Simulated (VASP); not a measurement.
# CdSe (F-43m) in VASP: single point with PBE

Aim: the single point of CdSe with PBE.

All numbers are computed with VASP 6.6.1; they aren't measurements. Logs are shortened: lines on timing, memory, paths and dates and some standing lists are left out, and cuts for length are marked.

### 1 The cell of the first run

It takes space group F-43m (No. 216, cubic). Conventional cell: a = 6.008 Å, b = 6.008 Å, c = 6.008 Å, α = 90.00°, β = 90.00°, γ = 90.00°. Cd (site symmetry -43m) has 4 Se at 2.60 Å within 3.4 Å. Within 3.4 Å of Se (site symmetry -43m) lie 4 Cd at 2.60 Å.

### 2 Single point, PBE

Input file INCAR:

```
SYSTEM = CdSe
PREC = Accurate
ENCUT = 520
EDIFF = 1E-6
ISMEAR = 0
SIGMA = 0.01
LREAL = .FALSE.
LASPH = .TRUE.
NELM = 60
ALGO = Normal
ISIF = 2
LWAVE = .FALSE.
LCHARG = .FALSE.
GGA = PE
NBANDS = 16
```

Input file KPOINTS:

```
Automatic mesh
0
G
  10 10 10
  0 0 0
```

Input file POSCAR:

```
CdSe
1.0
    0.0000000000      3.0039009123      3.0039009123
    3.0039009123      0.0000000000      3.0039009123
    3.0039009123      3.0039009123      0.0000000000
Cd Se
1 1
Direct
    0.0000000000      0.0000000000      0.0000000000
    0.2500000000      0.2500000000      0.2500000000
```

Potentials or basis: VASP PAW PBE potentials, release 64 (Cd, Se).

Launch:

```
$ cat potpaw_PBE.64/Cd/POTCAR potpaw_PBE.64/Se/POTCAR > POTCAR
$ mpirun -np 1 vasp_std > vasp.out
```

OUTCAR:

```text
SYSTEM = CdSe
   PREC = Accurate
   ENCUT = 520
   EDIFF = 1E-6
   ISMEAR = 0
   LREAL = .FALSE.
   LASPH = .TRUE.
   NELM = 60
   ISIF = 2
   GGA = PE

 ion  position               nearest neighbor table
   1  0.000  0.000  0.000-   2 2.60   2 2.60   2 2.60   2 2.60
   2  0.250  0.250  0.250-   1 2.60   1 2.60   1 2.60   1 2.60

  LATTYP: Found a face centered cubic cell.
 ALAT       =     6.0078018246

  Lattice vectors:

 A1 = (   0.0000000000,   3.0039009123,   3.0039009123)
 A2 = (   3.0039009123,   0.0000000000,   3.0039009123)
 A3 = (   3.0039009123,   3.0039009123,   0.0000000000)

Analysis of symmetry for initial positions (statically):
=====================================================================
 Subroutine PRICEL returns:
 Original cell was already a primitive cell.

 Routine SETGRP: Setting up the symmetry group for a
 face centered cubic supercell.

 Subroutine GETGRP returns: Found 24 space group operations
 (whereof 24 operations were pure point group operations)
 out of a pool of 48 trial point group operations.

The static configuration has the point symmetry T_d .

Analysis of symmetry for dynamics (positions and initial velocities):
=====================================================================
 Subroutine PRICEL returns:
 Original cell was already a primitive cell.

 Routine SETGRP: Setting up the symmetry group for a
 face centered cubic supercell.

 Subroutine GETGRP returns: Found 24 space group operations
 (whereof 24 operations were pure point group operations)
 out of a pool of 48 trial point group operations.

The dynamic configuration has the point symmetry T_d .

 Subroutine INISYM returns: Found 24 space group operations
 (whereof 24 operations are pure point group operations),
 and found     1 'primitive' translations

----------------------------------------------------------------------------------------

                                     Primitive cell

  volume of cell :      54.2109

  direct lattice vectors                    reciprocal lattice vectors
     0.000000000  3.003900912  3.003900912    -0.166450231  0.166450231  0.166450231
     3.003900912  0.000000000  3.003900912     0.166450231 -0.166450231  0.166450231
     3.003900912  3.003900912  0.000000000     0.166450231  0.166450231 -0.166450231

  length of vectors
     4.248157410  4.248157410  4.248157410     0.288300257  0.288300257  0.288300257

  position of ions in fractional coordinates (direct lattice)
     0.000000000  0.000000000  0.000000000
     0.250000000  0.250000000  0.250000000

  ion indices of the primitive-cell ions
   primitive index   ion index
                 1           1
                 2           2

----------------------------------------------------------------------------------------

 KPOINTS: Automatic mesh

Automatic generation of k-mesh.
 Grid dimensions read from file:
 generate k-points for:   10   10   10

 Generating k-lattice:

  Cartesian coordinates                     Fractional coordinates (reciprocal lattice)
    -0.016645023  0.016645023  0.016645023     0.100000000  0.000000000  0.000000000
     0.016645023 -0.016645023  0.016645023     0.000000000  0.100000000  0.000000000
     0.016645023  0.016645023 -0.016645023     0.000000000  0.000000000  0.100000000

  Length of vectors
     0.028830026  0.028830026  0.028830026

  Shift w.r.t. Gamma in fractional coordinates (k-lattice)
     0.000000000  0.000000000  0.000000000

 Subroutine IBZKPT returns following result:
 ===========================================

 Found     47 irreducible k-points:

 Following reciprocal coordinates:
            Coordinates               Weight
  0.000000  0.000000  0.000000      1.000000
  0.100000  0.000000  0.000000      8.000000
  0.200000  0.000000  0.000000      8.000000
  0.300000  0.000000  0.000000      8.000000
  0.400000  0.000000  0.000000      8.000000
  0.500000  0.000000  0.000000      4.000000
[... 16 lines left out ...]
  0.300000  0.300000  0.000000      6.000000
  0.400000  0.300000  0.000000     24.000000
 [... further k-points ...]
   k-points           NKPTS =     47   k-points in BZ     NKDIM =     47   number of bands    NBANDS=     16
   number of dos      NEDOS =    301   number of ions     NIONS =      2
   total plane-waves  NPLWV =  32768
   dimension x,y,z NGX =    32 NGY =   32 NGZ =   32
   dimension x,y,z NGXF=    64 NGYF=   64 NGZF=   64
   ions per type =               1   1
   NGX,Y,Z   is equivalent  to a cutoff of  12.52, 12.52, 12.52 a.u.
   NGXF,Y,Z  is equivalent  to a cutoff of  25.05, 25.05, 25.05 a.u.
 SYSTEM =  CdSe
   PREC   = accura    normal or accurate (medium, high low for compatibility)
   ISTART =      0    job   : 0-new  1-cont  2-samecut
   ICHARG =      2    charge: 1-file 2-atom 10-const
   ISPIN  =      1    spin polarized calculation?
   LNONCOLLINEAR =      F non collinear calculations
   LSORBIT =      F    spin-orbit coupling
   LASPH  =      T    aspherical Exc in radial PAW
   ENCUT  =  520.0 eV  38.22 Ry    6.18 a.u.   7.90  7.90  7.90*2*pi/ulx,y,z
   NELM   =     60;   NELMIN=  2; NELMDL= -5     # of ELM steps
   EDIFF  = 0.1E-05   stopping-criterion for ELM
   LREAL  =      F    real-space projection
   EDIFFG = 0.1E-04   stopping-criterion for IOM
   NSW    =      0    number of steps for IOM
   IBRION =     -1    ionic relax: 0-MD 1-quasi-New 2-CG
   NFREE  =      0    steps in history (QN), initial steepest desc. (CG)
   ISIF   =      2    stress and relaxation
   ISYM   =      2    0-nonsym 1-usesym 2-fastsym
   POTIM  = 0.5000    time-step for ionic-motion
   TEBEG  =    0.0;   TEEND  =   0.0 temperature during run
   PSTRESS=    0.0 pullay stress
   NELECT =      18.0000    total number of electrons
   NUPDOWN=      -1.0000    fix difference up-down
   EMIN   =  10.00;   EMAX   =-10.00  energy-range for DOS
   EFERMI =   0.00;   METHOD = LEGACY
   ISMEAR =     0;   SIGMA  =   0.01  broadening in eV -4-tet -1-fermi 0-gaus
   EFERMI_NEDOS =   21; number of points for ismear=-14 and -15
   IALGO  =     38    algorithm
   IMIX   =      4    mixing-type and parameters
     AMIX     =   0.40;   BMIX     =  1.00
     AMIX_MAG =   1.60;   BMIX_MAG =  1.00
  volume/ion in A,a.u.               =      27.11       182.92
  Fermi-wavevector in a.u.,A,eV,Ry     =   1.133627  2.142244 17.484976  1.285109
  Thomas-Fermi vector in A             =   2.270330
   LORBIT       =      0    0 simple, 1 ext, 2 COOP (PROOUT), +10 PAW based schemes
   GGA     = PE    functional components
   LHFCALC =     F    Hartree Fock is set to
   AEXX    =    0.0000 exact exchange contribution
   IVDW    =     0    specifies the selected vdW correction
   LEPSILON=     F    determine dielectric tensor
   LRPA    =     F    only Hartree local field effects (RPA)
 non-spin polarized calculation
 Gauss-broadening in eV      SIGMA  =   0.01
  energy-cutoff  :      520.00
  volume of cell :       54.21
 maximum number of plane-waves:      1476
   NGX = 15   NGY = 15   NGZ = 15

 number of electron      17.9999992 magnetization

 Free energy of the ion-electron system (eV)
  ---------------------------------------------------
  ext. energy  EPLUGINS =         0.00000000
  ---------------------------------------------------
  free energy    TOTEN  =        -5.41237931 eV

  energy without entropy =       -5.41237931  energy(sigma->0) =       -5.41237931

 E-fermi :   1.3468     XC(G=0):  -9.0561

 val. band max:        1.2442698041   @ k =   0.0000   0.0000   0.0000
 cond. band min:       1.9302048579   @ k =   0.0000   0.0000   0.0000
 fundamental gap:      0.6859350538
 Fermi energy:         1.3468051639

 k-point     1 :       0.0000    0.0000    0.0000
  band No.  band energies     occupation
      1     -11.5661      2.00000
      2      -6.8243      2.00000
      3      -6.8243      2.00000
      4      -6.8243      2.00000
      5      -6.4079      2.00000
      6      -6.4079      2.00000
[... 8 lines left out ...]
     15      12.4288      0.00000
     16      12.4288      0.00000

 k-point     2 :       0.1000    0.0000    0.0000
  band No.  band energies     occupation
      1     -11.5280      2.00000
      2      -6.8118      2.00000
      3      -6.8118      2.00000
      4      -6.7931      2.00000
      5      -6.4088      2.00000
      6      -6.4088      2.00000
[... 8 lines left out ...]
     15      11.7915      0.00000
     16      11.7915      0.00000

 k-point     3 :       0.2000    0.0000    0.0000
  band No.  band energies     occupation
      1     -11.4274      2.00000
      2      -6.7809      2.00000
      3      -6.7809      2.00000
      4      -6.6880      2.00000
      5      -6.4084      2.00000
      6      -6.4084      2.00000
[... 8 lines left out ...]
     15      11.3389      0.00000
     16      11.7030      0.00000

 k-point     4 :       0.3000    0.0000    0.0000
  band No.  band energies     occupation
      1     -11.3016      2.00000
      2      -6.7480      2.00000
      3      -6.7480      2.00000
      4      -6.4903      2.00000
      5      -6.4011      2.00000
      6      -6.4011      2.00000
[... 8 lines left out ...]
     15      11.6187      0.00000
     16      11.6187      0.00000

 k-point     5 :       0.4000    0.0000    0.0000
  band No.  band energies     occupation
      1     -11.1990      2.00000
      2      -6.7269      2.00000
      3      -6.7269      2.00000
      4      -6.3883      2.00000
      5      -6.3883      2.00000
      6      -6.2298      2.00000
[... 8 lines left out ...]
     15      12.5873      0.00000
     16      12.5873      0.00000

 k-point     6 :       0.5000    0.0000    0.0000
  band No.  band energies     occupation
      1     -11.1597      2.00000
      2      -6.7203      2.00000
      3      -6.7203      2.00000
      4      -6.3816      2.00000
      5      -6.3816      2.00000
      6      -6.0838      2.00000
[... 8 lines left out ...]
     15      13.5183      0.00000
     16      13.5183      0.00000

 k-point     7 :       0.1000    0.1000    0.0000
  band No.  band energies     occupation
      1     -11.5154      2.00000
      2      -6.8001      2.00000
      3      -6.8001      2.00000
      4      -6.7977      2.00000
      5      -6.4167      2.00000
      6      -6.4017      2.00000
[... 8 lines left out ...]
     15      12.0374      0.00000
     16      12.5132      0.00000

 k-point     8 :       0.2000    0.1000    0.0000
  band No.  band energies     occupation
      1     -11.4357      2.00000
      2      -6.7808      2.00000
      3      -6.7685      2.00000
      4      -6.7196      2.00000
      5      -6.4221      2.00000
      6      -6.3960      2.00000
[... 8 lines left out ...]
     15      12.2037      0.00000
     16      12.6486      0.00000

 k-point     9 :       0.3000    0.1000    0.0000
  band No.  band energies     occupation
      1     -11.3184      2.00000
      2      -6.7510      2.00000
      3      -6.7331      2.00000
      4      -6.5616      2.00000
      5      -6.4106      2.00000
      6      -6.3884      2.00000
[... 8 lines left out ...]
     15      12.2269      0.00000
     16      12.2614      0.00000
[... 172 lines left out ...]
 k-point    19 :       0.5000    0.2000    0.0000
  band No.  band energies     occupation
      1     -11.1170      2.00000
      2      -6.6900      2.00000
      3      -6.6538      2.00000
      4      -6.4537      2.00000
      5      -6.3743      2.00000
      6      -6.0611      2.00000
[... 8 lines left out ...]
     15      13.6684      0.00000
     16      13.7096      0.00000

 k-point    20 :      -0.4000    0.2000    0.0000
  band No.  band energies     occupation
      1     -11.1090      2.00000
      2      -6.6894      2.00000
      3      -6.6625      2.00000
      4      -6.4225      2.00000
      5      -6.3931      2.00000
      6      -6.0130      2.00000
[... 8 lines left out ...]
     15      12.3228      0.00000
     16      13.5221      0.00000

 k-point    21 :      -0.3000    0.2000    0.0000
  band No.  band energies     occupation
      1     -11.1632      2.00000
      2      -6.6951      2.00000
      3      -6.6891      2.00000
      4      -6.4214      2.00000
      5      -6.4149      2.00000
      6      -6.1816      2.00000
[... 8 lines left out ...]
     15      12.6272      0.00000
     16      13.9054      0.00000

 k-point    22 :      -0.2000    0.2000    0.0000
  band No.  band energies     occupation
      1     -11.2592      2.00000
      2      -6.7286      2.00000
      3      -6.7135      2.00000
      4      -6.4888      2.00000
      5      -6.4247      2.00000
      6      -6.3452      2.00000
[... 8 lines left out ...]
     15      12.6838      0.00000
     16      13.8375      0.00000

 k-point    23 :       0.3000    0.3000    0.0000
  band No.  band energies     occupation
      1     -11.2160      2.00000
      2      -6.6441      2.00000
      3      -6.6441      2.00000
      4      -6.6227      2.00000
      5      -6.3661      2.00000
      6      -6.3652      2.00000
[... 8 lines left out ...]
     15      13.1289      0.00000
     16      15.4155      0.00000

 k-point    24 :       0.4000    0.3000    0.0000
  band No.  band energies     occupation
      1     -11.1362      2.00000
      2      -6.6427      2.00000
      3      -6.6077      2.00000
      4      -6.5620      2.00000
      5      -6.3584      2.00000
      6      -6.2346      2.00000
[... 8 lines left out ...]
     15      13.5436      0.00000
     16      15.1967      0.00000

 [... further k-points ...]

------------------------ aborting loop because EDIFF is reached ----------------------------------------

  FORCE on cell =-STRESS in cart. coord.  units (eV):
  Direction    XX          YY          ZZ          XY          YZ          ZX
  --------------------------------------------------------------------------------------
  -------------------------------------------------------------------------------------
  Total        1.8737700      1.8737700      1.8737700     -0.0000000      0.0000000     -0.0000000
  in kB       55.3783549     55.3783549     55.3783549     -0.0000000      0.0000000     -0.0000000
  external PRESSURE =      55.3783549 kB  Pullay stress =       0.0000000 kB

 VOLUME and BASIS-vectors are now :
 -----------------------------------------------------------------------------
  energy-cutoff  :      520.00
  volume of cell :       54.21
      direct lattice vectors                 reciprocal lattice vectors
     0.000000000  3.003900912  3.003900912    -0.166450231  0.166450231  0.166450231
     3.003900912  0.000000000  3.003900912     0.166450231 -0.166450231  0.166450231
     3.003900912  3.003900912  0.000000000     0.166450231  0.166450231 -0.166450231

 POSITION                                       TOTAL-FORCE (eV/Angst)
 -----------------------------------------------------------------------------------
      0.00000      0.00000      0.00000         0.000000     -0.000000      0.000000
      1.50195      1.50195      1.50195         0.000000      0.000000      0.000000
 -----------------------------------------------------------------------------------
    total drift:                               -0.000000     -0.000000     -0.000000

  FREE ENERGIE OF THE ION-ELECTRON SYSTEM (eV)
  ---------------------------------------------------
  free  energy   TOTEN  =        -5.4123793102 eV

  energy  without entropy=       -5.4123793102  energy(sigma->0) =       -5.41237931
```

Wall time 13 s (1 thread of Intel Xeon 6975P-C (Granite Rapids), shared host); peak memory 0.19 GiB.

Results:

```yaml
Free_energy: -5.4124 eV
Pressure: 5.5 GPa
Band_gap_on_the_k_mesh: 0.69 eV, direct
```
